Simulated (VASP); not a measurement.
# BaCuGe (P-6m2) in VASP: single point with PBEsol

Aim: the single point of BaCuGe with PBEsol.

Program: VASP 6.6.1. These are calculated values, not measurements. Logs are shortened: lines on timing, memory, paths and dates and some standing lists are left out, and cuts for length are marked.

**1. The cell of the first run**

It takes space group P-6m2 (No. 187, hexagonal). Conventional cell: a = 4.234 Å, b = 4.234 Å, c = 5.046 Å, α = 90.00°, β = 90.00°, γ = 120.00°. Ba (site symmetry -6m2) has 6 Cu at 3.51 Å and 6 Ge at 3.51 Å and 6 Ba at 4.23 Å within 4.6 Å. Within 3.2 Å of Cu (site symmetry -6m2) lie 3 Ge at 2.44 Å. Within 3.2 Å of Ge (site symmetry -6m2) lie 3 Cu at 2.44 Å.

**2. Single point, PBEsol**

File INCAR:

```
PREC = Accurate ; ENCUT = 820
EDIFF = 1E-6 ; ISMEAR = -1
SIGMA = 0.1 ; LREAL = F
LASPH = T ; NELM = 120
ALGO = Normal ; ISIF = 2
LWAVE = F ; LCHARG = F
GGA = PS ; NBANDS = 28
GGA_COMPAT = F
```

File KPOINTS:

```
regular mesh
0
Gamma
  9 9 7
```

File POSCAR:

```
BaCuGe
1.0
    4.2343221800      0.0000000000      0.0000000000
   -2.1171610900      3.6670305800      0.0000000000
    0.0000000000      0.0000000000      5.0455039300
Ba Cu Ge
1 1 1
Direct
    0.0000000000      0.0000000000      0.0000000000
    0.3333333300      0.6666666700      0.5000000000
    0.6666666700      0.3333333300      0.5000000000
```

Potentials or basis: VASP PAW PBE potentials, release 64 (Ba_sv, Cu_sv_GW, Ge_d).

Started as:

```sh
cat potpaw_PBE.64/Ba_sv/POTCAR potpaw_PBE.64/Cu_sv_GW/POTCAR potpaw_PBE.64/Ge_d/POTCAR > POTCAR
mpirun -np 1 vasp_std > vasp.out
```

OUTCAR:

```text
PREC = Accurate
   ENCUT = 820
   EDIFF = 1E-6
   ISMEAR = -1
   LREAL = F
   LASPH = T
   NELM = 120
   ISIF = 2
   GGA = PS

 ion  position               nearest neighbor table
   1  0.000  0.000  0.000-   2 3.51   3 3.51   2 3.51   3 3.51   3 3.51   3 3.51   2 3.51   2 3.51
                             3 3.51   3 3.51   2 3.51   2 3.51
   2  0.333  0.667  0.500-   3 2.44   3 2.44   3 2.44   1 3.51   1 3.51   1 3.51   1 3.51   1 3.51
                             1 3.51
   3  0.667  0.333  0.500-   2 2.44   2 2.44   2 2.44   1 3.51   1 3.51   1 3.51   1 3.51   1 3.51
                             1 3.51

  LATTYP: Found a hexagonal cell.
 ALAT       =     4.2343221800
 C/A-ratio  =     1.1915729875

  Lattice vectors:

 A1 = (   4.2343221800,   0.0000000000,   0.0000000000)
 A2 = (  -2.1171610900,   3.6670305800,   0.0000000000)
 A3 = (   0.0000000000,   0.0000000000,   5.0455039300)

Analysis of symmetry for initial positions (statically):
=====================================================================
 Subroutine PRICEL returns:
 Original cell was already a primitive cell.

 Routine SETGRP: Setting up the symmetry group for a
 hexagonal supercell.

 Subroutine GETGRP returns: Found 12 space group operations
 (whereof 12 operations were pure point group operations)
 out of a pool of 24 trial point group operations.

The static configuration has the point symmetry D_3h.

Analysis of symmetry for dynamics (positions and initial velocities):
=====================================================================
 Subroutine PRICEL returns:
 Original cell was already a primitive cell.

 Routine SETGRP: Setting up the symmetry group for a
 hexagonal supercell.

 Subroutine GETGRP returns: Found 12 space group operations
 (whereof 12 operations were pure point group operations)
 out of a pool of 24 trial point group operations.

The dynamic configuration has the point symmetry D_3h.

 Subroutine INISYM returns: Found 12 space group operations
 (whereof 12 operations are pure point group operations),
 and found     1 'primitive' translations

----------------------------------------------------------------------------------------

                                     Primitive cell

  volume of cell :      78.3435

  direct lattice vectors                    reciprocal lattice vectors
     4.234322180  0.000000000  0.000000000     0.236165308  0.136350104  0.000000000
    -2.117161090  3.667030580  0.000000000     0.000000000  0.272700207  0.000000000
     0.000000000  0.000000000  5.045503930     0.000000000  0.000000000  0.198196258

  length of vectors
     4.234322180  4.234322184  5.045503930     0.272700208  0.272700207  0.198196258

  position of ions in fractional coordinates (direct lattice)
     0.000000000  0.000000000  0.000000000
     0.333333330  0.666666670  0.500000000
     0.666666670  0.333333330  0.500000000

  ion indices of the primitive-cell ions
   primitive index   ion index
                 1           1
                 2           2
                 3           3

----------------------------------------------------------------------------------------

 KPOINTS: regular mesh

Automatic generation of k-mesh.
 Grid dimensions read from file:
 generate k-points for:    9    9    7

 Generating k-lattice:

  Cartesian coordinates                     Fractional coordinates (reciprocal lattice)
     0.026240590  0.015150012  0.000000000     0.111111111  0.000000000  0.000000000
     0.000000000  0.030300023  0.000000000     0.000000000  0.111111111  0.000000000
     0.000000000  0.000000000  0.028313751     0.000000000  0.000000000  0.142857143

  Length of vectors
     0.030300023  0.030300023  0.028313751

  Shift w.r.t. Gamma in fractional coordinates (k-lattice)
     0.000000000  0.000000000  0.000000000

 Subroutine IBZKPT returns following result:
 ===========================================

 Found     48 irreducible k-points:

 Following reciprocal coordinates:
            Coordinates               Weight
  0.000000  0.000000  0.000000      1.000000
  0.111111 -0.000000  0.000000      6.000000
  0.222222 -0.000000  0.000000      6.000000
  0.333333 -0.000000  0.000000      6.000000
  0.444444 -0.000000  0.000000      6.000000
  0.111111  0.111111  0.000000      6.000000
[... 16 lines left out ...]
  0.333333  0.222222  0.142857     24.000000
  0.333333  0.333333  0.142857      4.000000
 [... further k-points ...]
   k-points           NKPTS =     48   k-points in BZ     NKDIM =     48   number of bands    NBANDS=     28
   number of dos      NEDOS =    301   number of ions     NIONS =      3
   total plane-waves  NPLWV =  76800
   dimension x,y,z NGX =    40 NGY =   40 NGZ =   48
   dimension x,y,z NGXF=    80 NGYF=   80 NGZF=   96
   ions per type =               1   1   1
   NGX,Y,Z   is equivalent  to a cutoff of  15.70, 15.70, 15.82 a.u.
   NGXF,Y,Z  is equivalent  to a cutoff of  31.41, 31.41, 31.63 a.u.
 SYSTEM =  unknown system
   PREC   = accura    normal or accurate (medium, high low for compatibility)
   ISTART =      0    job   : 0-new  1-cont  2-samecut
   ICHARG =      2    charge: 1-file 2-atom 10-const
   ISPIN  =      1    spin polarized calculation?
   LNONCOLLINEAR =      F non collinear calculations
   LSORBIT =      F    spin-orbit coupling
   LASPH  =      T    aspherical Exc in radial PAW
   ENCUT  =  820.0 eV  60.27 Ry    7.76 a.u.   9.89  9.89 11.78*2*pi/ulx,y,z
   NELM   =    120;   NELMIN=  2; NELMDL= -5     # of ELM steps
   EDIFF  = 0.1E-05   stopping-criterion for ELM
   LREAL  =      F    real-space projection
   EDIFFG = 0.1E-04   stopping-criterion for IOM
   NSW    =      0    number of steps for IOM
   IBRION =     -1    ionic relax: 0-MD 1-quasi-New 2-CG
   NFREE  =      0    steps in history (QN), initial steepest desc. (CG)
   ISIF   =      2    stress and relaxation
   ISYM   =      2    0-nonsym 1-usesym 2-fastsym
   POTIM  = 0.5000    time-step for ionic-motion
   TEBEG  =    0.0;   TEEND  =   0.0 temperature during run
   PSTRESS=    0.0 pullay stress
   NELECT =      43.0000    total number of electrons
   NUPDOWN=      -1.0000    fix difference up-down
   EMIN   =  10.00;   EMAX   =-10.00  energy-range for DOS
   EFERMI =   0.00;   METHOD = LEGACY
   ISMEAR =    -1;   SIGMA  =   0.10  broadening in eV -4-tet -1-fermi 0-gaus
   EFERMI_NEDOS =   21; number of points for ismear=-14 and -15
   IALGO  =     38    algorithm
   IMIX   =      4    mixing-type and parameters
     AMIX     =   0.40;   BMIX     =  1.00
     AMIX_MAG =   1.60;   BMIX_MAG =  1.00
  volume/ion in A,a.u.               =      26.11       176.23
  Fermi-wavevector in a.u.,A,eV,Ry     =   1.340386  2.532963 24.444710  1.796636
  Thomas-Fermi vector in A             =   2.468703
   LORBIT       =      0    0 simple, 1 ext, 2 COOP (PROOUT), +10 PAW based schemes
   GGA     = PS    functional components
   LHFCALC =     F    Hartree Fock is set to
   AEXX    =    0.0000 exact exchange contribution
   IVDW    =     0    specifies the selected vdW correction
   LEPSILON=     F    determine dielectric tensor
   LRPA    =     F    only Hartree local field effects (RPA)
 non-spin polarized calculation
  energy-cutoff  :      820.00
  volume of cell :       78.34
 maximum number of plane-waves:      4203
 NGX is ok and might be reduce to    40
   NGX = 19   NGY = 19   NGZ = 23

 number of electron      42.9999994 magnetization

 Free energy of the ion-electron system (eV)
  ---------------------------------------------------
  ext. energy  EPLUGINS =         0.00000000
  ---------------------------------------------------
  free energy    TOTEN  =       -12.52361690 eV

  energy without entropy =      -12.46227523  energy(sigma->0) =      -12.49294607

 E-fermi :   3.5762     XC(G=0):  -9.9487

 val. band max:        3.5727296282   @ k =   0.3333  -0.0000   0.2857
 cond. band min:       3.5771145624   @ k =   0.2222   0.1111   0.0000
 fundamental gap:      0.0043849342
 Fermi energy:         3.5762133236

 k-point     1 :       0.0000    0.0000    0.0000
  band No.  band energies     occupation
      1    -108.6438      2.00000
      2     -66.2024      2.00000
      3     -66.2024      2.00000
      4     -66.0995      2.00000
      5     -24.0312      2.00000
      6     -19.9949      2.00000
[... 20 lines left out ...]
     27       8.2701      0.00000
     28       8.2702      0.00000

 k-point     2 :       0.1111   -0.0000    0.0000
  band No.  band energies     occupation
      1    -108.6438      2.00000
      2     -66.2025      2.00000
      3     -66.2024      2.00000
      4     -66.0995      2.00000
      5     -24.0244      2.00000
      6     -19.9951      2.00000
[... 20 lines left out ...]
     27       8.1714      0.00000
     28       8.4141      0.00000

 k-point     3 :       0.2222   -0.0000    0.0000
  band No.  band energies     occupation
      1    -108.6438      2.00000
      2     -66.2026      2.00000
      3     -66.2025      2.00000
      4     -66.0995      2.00000
      5     -24.0070      2.00000
      6     -19.9956      2.00000
[... 20 lines left out ...]
     27       7.9722      0.00000
     28       8.1259      0.00000

 k-point     4 :       0.3333   -0.0000    0.0000
  band No.  band energies     occupation
      1    -108.6438      2.00000
      2     -66.2026      2.00000
      3     -66.2025      2.00000
      4     -66.0995      2.00000
      5     -23.9870      2.00000
      6     -19.9963      2.00000
[... 20 lines left out ...]
     27       7.9631      0.00000
     28       8.6183      0.00000

 k-point     5 :       0.4444   -0.0000    0.0000
  band No.  band energies     occupation
      1    -108.6438      2.00000
      2     -66.2026      2.00000
      3     -66.2025      2.00000
      4     -66.0994      2.00000
      5     -23.9739      2.00000
      6     -19.9967      2.00000
[... 20 lines left out ...]
     27       8.5988      0.00000
     28       9.4257      0.00000

 k-point     6 :       0.1111    0.1111    0.0000
  band No.  band energies     occupation
      1    -108.6438      2.00000
      2     -66.2026      2.00000
      3     -66.2025      2.00000
      4     -66.0995      2.00000
      5     -24.0122      2.00000
      6     -19.9954      2.00000
[... 463 lines left out ...]
      5     -23.9699      2.00000
      6     -19.9965      2.00000
[... 20 lines left out ...]
     27       9.5796      0.00000
     28      10.1954      0.00000

 k-point    22 :       0.2222    0.2222    0.1429
  band No.  band energies     occupation
      1    -108.6438      2.00000
      2     -66.2026      2.00000
      3     -66.2025      2.00000
      4     -66.0995      2.00000
      5     -23.9776      2.00000
      6     -19.9958      2.00000
[... 20 lines left out ...]
     27       9.6548      0.00000
     28       9.7284      0.00000

 k-point    23 :       0.3333    0.2222    0.1429
  band No.  band energies     occupation
      1    -108.6438      2.00000
      2     -66.2026      2.00000
      3     -66.2025      2.00000
      4     -66.0995      2.00000
      5     -23.9676      2.00000
      6     -19.9957      2.00000
[... 20 lines left out ...]
     27       9.7270      0.00000
     28      10.7620      0.00000

 k-point    24 :       0.3333    0.3333    0.1429
  band No.  band energies     occupation
      1    -108.6438      2.00000
      2     -66.2026      2.00000
      3     -66.2025      2.00000
      4     -66.0994      2.00000
      5     -23.9641      2.00000
      6     -19.9948      2.00000
[... 20 lines left out ...]
     27      10.3005      0.00000
     28      10.7894      0.00000

 [... further k-points ...]
[... 5 lines left out ...]
  --------------------------------------------------------------------------------------
  -------------------------------------------------------------------------------------
  Total       -0.8092776     -0.8092776     -1.2107119      0.0000000      0.0000000      0.0000000
  in kB      -16.5502721    -16.5502721    -24.7598737      0.0000000      0.0000000      0.0000000
  external PRESSURE =     -19.2868060 kB  Pullay stress =       0.0000000 kB

 VOLUME and BASIS-vectors are now :
 -----------------------------------------------------------------------------
  energy-cutoff  :      820.00
  volume of cell :       78.34
      direct lattice vectors                 reciprocal lattice vectors
     4.234322180  0.000000000  0.000000000     0.236165308  0.136350104  0.000000000
    -2.117161090  3.667030580  0.000000000     0.000000000  0.272700207  0.000000000
     0.000000000  0.000000000  5.045503930     0.000000000  0.000000000  0.198196258

 POSITION                                       TOTAL-FORCE (eV/Angst)
 -----------------------------------------------------------------------------------
      0.00000      0.00000      0.00000         0.000000      0.000000      0.000000
     -0.00000      2.44469      2.52275        -0.000000     -0.000000      0.000000
      2.11716      1.22234      2.52275         0.000000      0.000000      0.000000
 -----------------------------------------------------------------------------------
    total drift:                                0.000128     -0.000074     -0.000000

  FREE ENERGIE OF THE ION-ELECTRON SYSTEM (eV)
  ---------------------------------------------------
  free  energy   TOTEN  =       -12.5236168986 eV

  energy  without entropy=      -12.4622752336  energy(sigma->0) =      -12.49294607
```

It took 3.1 min on 1 thread of Intel Xeon Platinum 8259CL at 2.50GHz (Skylake/Cascade Lake), shared host; peak memory 0.46 GiB.

What came out:

* Free energy: -12.5236 eV
* Pressure: -1.9 GPa
* Band gap on the k mesh: zero (an odd number of electrons rules out a gap without spin polarisation)

Stress tensor (GPa, compression positive):
```
-1.66  0.00  0.00
 0.00 -1.66  0.00
 0.00  0.00 -2.48
```

Caveat: the PAW data sets were made with another functional, which shifts forces and pressure a little; spin-orbit coupling is left out, which moves the levels of the heavy elements.
